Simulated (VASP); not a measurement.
# B2O3 (Cmc2_1) in VASP: Born charges and dielectric tensor with LDA

Aim: the Born charges and dielectric tensor of B2O3 with LDA.

All numbers are computed with VASP 6.6.1; they aren't measurements. Logs are shortened: lines on timing, memory, paths and dates and some standing lists are left out, and cuts for length are marked.

### Step 1. Starting point

It takes space group Cmc2_1 (No. 36, orthorhombic). Conventional cell: a = 7.775 Å, b = 4.578 Å, c = 4.099 Å, α = 90.00°, β = 90.00°, γ = 90.00°. B (site symmetry 1) has 4 O at 1.37 to 1.50 Å as nearest neighbours. O (site symmetry m) is surrounded by 2 B at 1.37 Å. O (site symmetry 1) has 3 B at 1.49 to 1.50 Å as nearest neighbours.

The cell is a database's computed one.

### Step 2. Born charges and dielectric tensor, LDA

The input, INCAR:

```
PREC = Accurate ; ENCUT = 600
EDIFF = 1E-8 ; ISMEAR = 0
SIGMA = 0.02 ; LREAL = False
LASPH = True ; NELM = 100
ALGO = Normal ; ISIF = 2
LWAVE = False ; LCHARG = False
LEPSILON = True ; IBRION = 8
NSW = 1
```

The input, KPOINTS:

```
regular mesh
0
Gamma
  2 2 2
```

The input, POSCAR:

```
B2O3
1.0
    3.8874900000     -2.2890300000      0.0000000000
    3.8874900000      2.2890300000      0.0000000000
    0.0000000000      0.0000000000      4.0992200000
B O
4 6
Direct
    0.0054400000      0.3249500000      0.5676100000
    0.9945600000      0.6750500000      0.0676100000
    0.3249500000      0.0054400000      0.0676100000
    0.6750500000      0.9945600000      0.5676100000
    0.7539600000      0.2460400000      0.4994200000
    0.2460400000      0.7539600000      0.9994200000
    0.9212700000      0.6606900000      0.4189800000
    0.0787300000      0.3393100000      0.9189800000
    0.6606900000      0.9212700000      0.9189800000
    0.3393100000      0.0787300000      0.4189800000
```

Potentials or basis: VASP PAW LDA potentials, release 64 (B, O).

On the command line:

```
cat potpaw_LDA.64/B/POTCAR potpaw_LDA.64/O/POTCAR > POTCAR
mpirun -np 1 vasp_std > vasp.out
```

OUTCAR:

```text
PREC = Accurate
   ENCUT = 600
   EDIFF = 1E-8
   ISMEAR = 0
   LREAL = False
   LASPH = True
   NELM = 100
   ISIF = 2
   LEPSILON = True
   IBRION = 8
   NSW = 1

 ion  position               nearest neighbor table
   1  0.005  0.325  0.568-   5 1.37   8 1.49  10 1.50   7 1.50
   2  0.995  0.675  0.068-   6 1.37   7 1.49   9 1.50   8 1.50
   3  0.325  0.005  0.068-   6 1.37  10 1.49   8 1.50   9 1.50
   4  0.675  0.995  0.568-   5 1.37   9 1.49   7 1.50  10 1.50
   5  0.754  0.246  0.499-   1 1.37   4 1.37
   6  0.246  0.754  0.999-   2 1.37   3 1.37
   7  0.921  0.661  0.419-   2 1.49   4 1.50   1 1.50
   8  0.079  0.339  0.919-   1 1.49   3 1.50   2 1.50
   9  0.661  0.921  0.919-   4 1.49   2 1.50   3 1.50
  10  0.339  0.079  0.419-   3 1.49   1 1.50   4 1.50

  LATTYP: Found a base centered orthorhombic cell.
 ALAT       =     4.5780600000
 B/A-ratio  =     1.6983132593
 C/A-ratio  =     0.8954054774

  Lattice vectors:

 A1 = (  -3.8874900000,  -2.2890300000,   0.0000000000)
 A2 = (   3.8874900000,  -2.2890300000,   0.0000000000)
 A3 = (   0.0000000000,   0.0000000000,   4.0992200000)

Analysis of symmetry for initial positions (statically):
=====================================================================
 Subroutine PRICEL returns:
 Original cell was already a primitive cell.
[... 553 lines left out ...]
  1Y     3.102087  -26.416047    1.330393    0.892572   -1.740938   -2.413407    0.823112    1.514030    2.586816   -2.295776    6.500934   -0.129053   -4.492183    4.461128   -1.324021   -1.723475   -0.114041    0.257312    2.676161    5.409418    0.211165    0.937801    5.822522   -0.443703    0.793149   -1.217414   -0.768829   -0.713449    5.780408    0.693327
  1Z    -3.793021    1.315609  -29.560440    1.151873    2.399016    5.567133   -0.713001   -2.608393    6.205056   -0.413930   -0.150291   -3.148674    4.851483   -0.937166    4.431116   -0.429192    0.371292   -1.086555   -1.546716   -1.575848    4.598544    1.442854   -0.475292    7.980792   -0.880436   -0.048106    0.937406    0.330089    1.709180    4.075622
  2X     2.375384    0.856612    1.129441  -38.737234    3.069762    3.812504    9.504394    2.278748   -0.389506   -1.419445   -0.836959    0.691296   -0.482477    0.295645   -0.604108   19.672145   -5.234037   -3.349527    4.614056    1.088915   -1.217344    3.146411    0.418120    1.369713    2.853998   -1.158896    0.114557   -1.527231   -0.777907   -1.557025
  2Y     0.892572   -1.740938    2.413407    3.102087  -26.416047   -1.330393   -2.295776    6.500934    0.129053    0.823112    1.514030   -2.586816   -1.723475   -0.114041   -0.257312   -4.492183    4.461128    1.324021    0.937801    5.822522    0.443703    2.676161    5.409418   -0.211165   -0.713449    5.780408   -0.693327    0.793149   -1.217414    0.768829
  2Z    -1.151873   -2.399016    5.567133    3.793021   -1.315609  -29.560440    0.413930    0.150291   -3.148674    0.713001    2.608393    6.205056    0.429192   -0.371292   -1.086555   -4.851483    0.937166    4.431116   -1.442854    0.475292    7.980792    1.546716    1.575848    4.598544   -0.330089   -1.709180    4.075622    0.880436    0.048106    0.937406
  3X    -1.419445    0.836959   -0.691296    9.504394   -2.278748    0.389506  -38.737234   -3.069762   -3.812504    2.375384   -0.856612   -1.129441   -0.482477   -0.295645    0.604108   19.672145    5.234037    3.349527   -1.527231    0.777907    1.557025    2.853998    1.158896   -0.114557    3.146411   -0.418120   -1.369713    4.614056   -1.088915    1.217344
  3Y    -0.823112    1.514030   -2.586816    2.295776    6.500934    0.129053   -3.102087  -26.416047   -1.330393   -0.892572   -1.740938    2.413407    1.723475   -0.114041   -0.257312    4.492183    4.461128    1.324021   -0.793149   -1.217414    0.768829    0.713449    5.780408   -0.693327   -2.676161    5.409418   -0.211165   -0.937801    5.822522    0.443703
  3Z    -0.713001    2.608393    6.205056   -0.413930    0.150291   -3.148674   -3.793021   -1.315609  -29.560440    1.151873   -2.399016    5.567133   -0.429192   -0.371292   -1.086555    4.851483    0.937166    4.431116   -0.880436    0.048106    0.937406    0.330089   -1.709180    4.075622   -1.546716    1.575848    4.598544    1.442854    0.475292    7.980792
  4X     9.504394   -2.278748   -0.389506   -1.419445    0.836959    0.691296    2.375384   -0.856612    1.129441  -38.737234   -3.069762    3.812504   19.672145    5.234037   -3.349527   -0.482477   -0.295645   -0.604108    2.853998    1.158896    0.114557   -1.527231    0.777907   -1.557025    4.614056   -1.088915   -1.217344    3.146411   -0.418120    1.369713
  4Y     2.295776    6.500934   -0.129053   -0.823112    1.514030    2.586816   -0.892572   -1.740938   -2.413407   -3.102087  -26.416047    1.330393    4.492183    4.461128   -1.324021    1.723475   -0.114041    0.257312    0.713449    5.780408    0.693327   -0.793149   -1.217414   -0.768829   -0.937801    5.822522   -0.443703   -2.676161    5.409418    0.211165
  4Z     0.413930   -0.150291   -3.148674    0.713001   -2.608393    6.205056   -1.151873    2.399016    5.567133    3.793021    1.315609  -29.560440   -4.851483   -0.937166    4.431116    0.429192    0.371292   -1.086555   -0.330089    1.709180    4.075622    0.880436   -0.048106    0.937406   -1.442854   -0.475292    7.980792    1.546716   -1.575848    4.598544
  5X    19.673081   -4.479327    4.835921   -0.483988   -1.740358    0.469797   -0.483988    1.740358   -0.469797   19.673081    4.479327   -4.835921  -63.061294    0.000000    0.000000    0.581096    0.000000    0.000000    9.309521    5.792523   -1.188298    2.741485   -1.191671    3.263293    2.741485    1.191671   -3.263293    9.309521   -5.792523    1.188298
  5Y    -5.306042    4.434269   -1.045744    0.224488   -0.140501   -0.263493   -0.224488   -0.140501   -0.263493    5.306042    4.434269   -1.045744    0.000000  -13.459077    3.025573    0.000000    0.909353   -0.066438    4.766573    2.601723    0.176342   -0.463733   -0.620629   -0.346673    0.463733   -0.620629   -0.346673   -4.766573    2.601723    0.176342
  5Z     3.387266   -1.309343    4.378603   -0.566979   -0.242570   -1.038903    0.566979   -0.242570   -1.038903   -3.387266   -1.309343    4.378603    0.000000    2.979954  -11.162321    0.000000    0.021609    0.859610   -0.102023    0.739774   -0.886535    2.536673   -0.688643    2.698191   -2.536673   -0.688643    2.698191    0.102023    0.739774   -0.886535
  6X    -0.483988   -1.740358   -0.469797   19.673081   -4.479327   -4.835921   19.673081    4.479327    4.835921   -0.483988    1.740358    0.469797    0.581096    0.000000    0.000000  -63.061294    0.000000    0.000000    2.741485   -1.191671   -3.263293    9.309521    5.792523    1.188298    9.309521   -5.792523   -1.188298    2.741485    1.191671    3.263293
  6Y     0.224488   -0.140501    0.263493   -5.306042    4.434269    1.045744    5.306042    4.434269    1.045744   -0.224488   -0.140501    0.263493    0.000000    0.909353    0.066438    0.000000  -13.459077   -3.025573   -0.463733   -0.620629    0.346673    4.766573    2.601723   -0.176342   -4.766573    2.601723   -0.176342    0.463733   -0.620629    0.346673
  6Z     0.566979    0.242570   -1.038903   -3.387266    1.309343    4.378603    3.387266    1.309343    4.378603   -0.566979    0.242570   -1.038903    0.000000   -0.021609    0.859610    0.000000   -2.979954  -11.162321   -2.536673    0.688643    2.698191    0.102023   -0.739774   -0.886535   -0.102023   -0.739774   -0.886535    2.536673    0.688643    2.698191
  7X     3.150282    2.685604   -1.596795    4.618464    0.951806   -1.397380   -1.527288   -0.804330   -0.805500    2.852889    0.706904   -0.402952    9.305943    4.722136   -0.006855    2.739281   -0.507995   -2.632874  -21.084117   -9.158926    7.077245    0.198748    1.260943    0.543479   -0.568551    0.046970   -0.969541    0.314348    0.096889    0.191172
  7Y     0.423461    5.450161   -1.570402    1.094199    5.866199    0.468949    0.761096   -1.243495   -0.015418    1.142905    5.757460    1.777844    5.772679    2.575579    0.734008   -1.214291   -0.646966    0.696147   -9.163042  -31.487319   -3.083772    1.255876    0.969013    1.190866   -0.011853    1.670808   -0.911628   -0.061029   11.088562    0.713404
  7Z    -1.371876    0.320929    4.610314   -1.222573    0.541323    7.971049    1.490704    0.693127    0.845119    0.051930    0.605631    4.159169   -1.152255    0.209361   -0.928672   -3.232909    0.378504    2.741297    7.048163   -3.053057  -33.808054   -0.559885   -1.159401    6.559508   -0.907169    0.831864    8.444680   -0.144130    0.631719   -0.594410
  8X     4.618464    0.951806    1.397380    3.150282    2.685604    1.596795    2.852889    0.706904    0.402952   -1.527288   -0.804330    0.805500    2.739281   -0.507995    2.632874    9.305943    4.722136    0.006855    0.198748    1.260943   -0.543479  -21.084117   -9.158926   -7.077245    0.314348    0.096889   -0.191172   -0.568551    0.046970    0.969541
  8Y     1.094199    5.866199   -0.468949    0.423461    5.450161    1.570402    1.142905    5.757460   -1.777844    0.761096   -1.243495    0.015418   -1.214291   -0.646966   -0.696147    5.772679    2.575579   -0.734008    1.255876    0.969013   -1.190866   -9.163042  -31.487319    3.083772   -0.061029   11.088562   -0.713404   -0.011853    1.670808    0.911628
  8Z     1.222573   -0.541323    7.971049    1.371876   -0.320929    4.610314   -0.051930   -0.605631    4.159169   -1.490704   -0.693127    0.845119    3.232909   -0.378504    2.741297    1.152255   -0.209361   -0.928672    0.559885    1.159401    6.559508   -7.048163    3.053057  -33.808054    0.144130   -0.631719   -0.594410    0.907169   -0.831864    8.444680
  9X    -1.527288    0.804330   -0.805500    2.852889   -0.706904   -0.402952    3.150282   -2.685604   -1.596795    4.618464   -0.951806   -1.397380    2.739281    0.507995   -2.632874    9.305943   -4.722136   -0.006855   -0.568551   -0.046970   -0.969541    0.314348   -0.096889    0.191172  -21.084117    9.158926    7.077245    0.198748   -1.260943    0.543479
  9Y    -0.761096   -1.243495    0.015418   -1.142905    5.757460   -1.777844   -0.423461    5.450161    1.570402   -1.094199    5.866199   -0.468949    1.214291   -0.646966   -0.696147   -5.772679    2.575579   -0.734008    0.011853    1.670808    0.911628    0.061029   11.088562   -0.713404    9.163042  -31.487319    3.083772   -1.255876    0.969013   -1.190866
  9Z     1.490704   -0.693127    0.845119    0.051930   -0.605631    4.159169   -1.371876   -0.320929    4.610314   -1.222573   -0.541323    7.971049   -3.232909   -0.378504    2.741297   -1.152255   -0.209361   -0.928672   -0.907169   -0.831864    8.444680   -0.144130   -0.631719   -0.594410    7.048163    3.053057  -33.808054   -0.559885    1.159401    6.559508
 10X     2.852889   -0.706904    0.402952   -1.527288    0.804330    0.805500    4.618464   -0.951806    1.397380    3.150282   -2.685604    1.596795    9.305943   -4.722136    0.006855    2.739281    0.507995    2.632874    0.314348   -0.096889   -0.191172   -0.568551   -0.046970    0.969541    0.198748   -1.260943   -0.543479  -21.084117    9.158926   -7.077245
 10Y    -1.142905    5.757460    1.777844   -0.761096   -1.243495   -0.015418   -1.094199    5.866199    0.468949   -0.423461    5.450161   -1.570402   -5.772679    2.575579    0.734008    1.214291   -0.646966    0.696147    0.061029   11.088562    0.713404    0.011853    1.670808   -0.911628   -1.255876    0.969013    1.190866    9.163042  -31.487319   -3.083772
 10Z    -0.051930    0.605631    4.159169   -1.490704    0.693127    0.845119    1.222573    0.541323    7.971049    1.371876    0.320929    4.610314    1.152255    0.209361   -0.928672    3.232909    0.378504    2.741297    0.144130    0.631719   -0.594410    0.907169    0.831864    8.444680    0.559885   -1.159401    6.559508   -7.048163   -3.053057  -33.808054

 Eigenvectors and eigenvalues of the dynamical matrix
   1 f  =   38.064401 THz   239.165686 2PiTHz 1269.691753 cm-1   157.421643 meV
   2 f  =   38.051463 THz   239.084395 2PiTHz 1269.260192 cm-1   157.368137 meV
   3 f  =   35.787628 THz   224.860299 2PiTHz 1193.746778 cm-1   148.005671 meV
   4 f  =   33.689229 THz   211.675672 2PiTHz 1123.751734 cm-1   139.327395 meV
   5 f  =   31.764115 THz   199.579818 2PiTHz 1059.536813 cm-1   131.365763 meV
   6 f  =   30.255495 THz   190.100884 2PiTHz 1009.214695 cm-1   125.126619 meV
[... 19 lines left out ...]
  26 f  =    9.009317 THz    56.607205 2PiTHz  300.518453 cm-1    37.259523 meV
  27 f  =    8.546303 THz    53.698008 2PiTHz  285.073997 cm-1    35.344655 meV
  28 f/i=    0.002303 THz     0.014467 2PiTHz    0.076804 cm-1     0.009522 meV
  29 f/i=    0.006390 THz     0.040148 2PiTHz    0.213140 cm-1     0.026426 meV
  30 f/i=    0.006610 THz     0.041531 2PiTHz    0.220480 cm-1     0.027336 meV

 MACROSCOPIC STATIC DIELECTRIC TENSOR IONIC CONTRIBUTION
 ------------------------------------------------------
           3.065361    -0.000000    -0.000000
          -0.000000     3.107901     0.000000
          -0.000000     0.000000     3.073275
 ------------------------------------------------------

 ELASTIC MODULI CONTR FROM IONIC RELAXATION (kBar)
 Direction    XX          YY          ZZ          XY          YZ          ZX
 --------------------------------------------------------------------------------
 XX       -3332.3707  -1111.2748   -494.8371     -0.0000      0.0000      0.0000
 YY       -1111.2748  -2144.9165   -668.7400     -0.0000      0.0000      0.0000
 ZZ        -494.8371   -668.7400  -1153.7016     -0.0000      0.0000      0.0000
 XY          -0.0000     -0.0000     -0.0000   -687.8204     -0.0000      0.0000
 YZ           0.0000      0.0000      0.0000     -0.0000   -161.4343      0.0000
 ZX           0.0000      0.0000      0.0000      0.0000      0.0000   -294.8969
 --------------------------------------------------------------------------------

 PIEZOELECTRIC TENSOR IONIC CONTR  for field in x, y, z        (C/m^2)
          XX          YY          ZZ          XY          YZ          ZX
  --------------------------------------------------------------------------------
  x     0.00000    -0.00000    -0.00000     0.00000     0.00000    -0.47491
  y    -0.00000     0.00000     0.00000    -0.00000     0.10359     0.00000
  z    -0.22434    -0.02735     0.10801     0.00000     0.00000     0.00000
```

Wall time 8.9 min (1 thread of Intel Xeon Platinum 8259CL at 2.50GHz (Skylake/Cascade Lake), shared host); peak memory 0.25 GiB.

Results:

| Item | Value |
| --- | --- |
| Band gap on the k mesh | 8.62 eV, indirect (least direct gap 8.85 eV) |
| Electronic dielectric tensor (diagonal) | 3.11, 3.00, 3.01 |
| Born charges (mean of the diagonal) | B +2.58; O -1.73, -1.72 e |
| Highest phonon frequency at Γ, LO-TO splitting left out | 1270 cm⁻¹ |

Phonon frequencies in cm⁻¹ (negative: imaginary):
| q point | frequencies |
| --- | --- |
| (0.000, 0.000, 0.000) | 0 0 0 285 301 327 379 446 518 550 581 590 677 708 715 804 833 841 878 883 884 899 923 971 1009 1060 1124 1194 1269 1270 |

Electronic dielectric tensor:
```
3.11 0.00 0.00
0.00 3.00 0.00
0.00 0.00 3.01
```

Born effective charge tensors (e):
atom 1, B
```
 2.88 -0.18  0.11
 0.12  2.42 -0.05
-0.05 -0.02  2.45
```
atom 2, B
```
 2.88 -0.18 -0.11
 0.12  2.42  0.05
 0.05  0.02  2.45
```
atom 3, B
```
 2.88  0.18  0.11
-0.12  2.42  0.05
-0.05  0.02  2.45
```
atom 4, B
```
 2.88  0.18 -0.11
-0.12  2.42 -0.05
 0.05 -0.02  2.45
```
atom 5, O
```
-2.95  0.00  0.00
 0.00 -1.13  0.05
 0.00  0.02 -1.10
```
atom 6, O
```
-2.95  0.00  0.00
 0.00 -1.13 -0.05
 0.00 -0.02 -1.10
```
atom 7, O
```
-1.40 -0.50  0.37
-0.52 -1.86 -0.10
 0.23 -0.16 -1.90
```
atom 8, O
```
-1.40 -0.50 -0.37
-0.52 -1.86  0.10
-0.23  0.16 -1.90
```
atom 9, O
```
-1.40  0.50  0.37
 0.52 -1.86  0.10
 0.23  0.16 -1.90
```
atom 10, O
```
-1.40  0.50 -0.37
 0.52 -1.86 -0.10
-0.23 -0.16 -1.90
```

Caveat: the k mesh is coarse (spacing up to 0.80 Å⁻¹), so the values aren't converged.
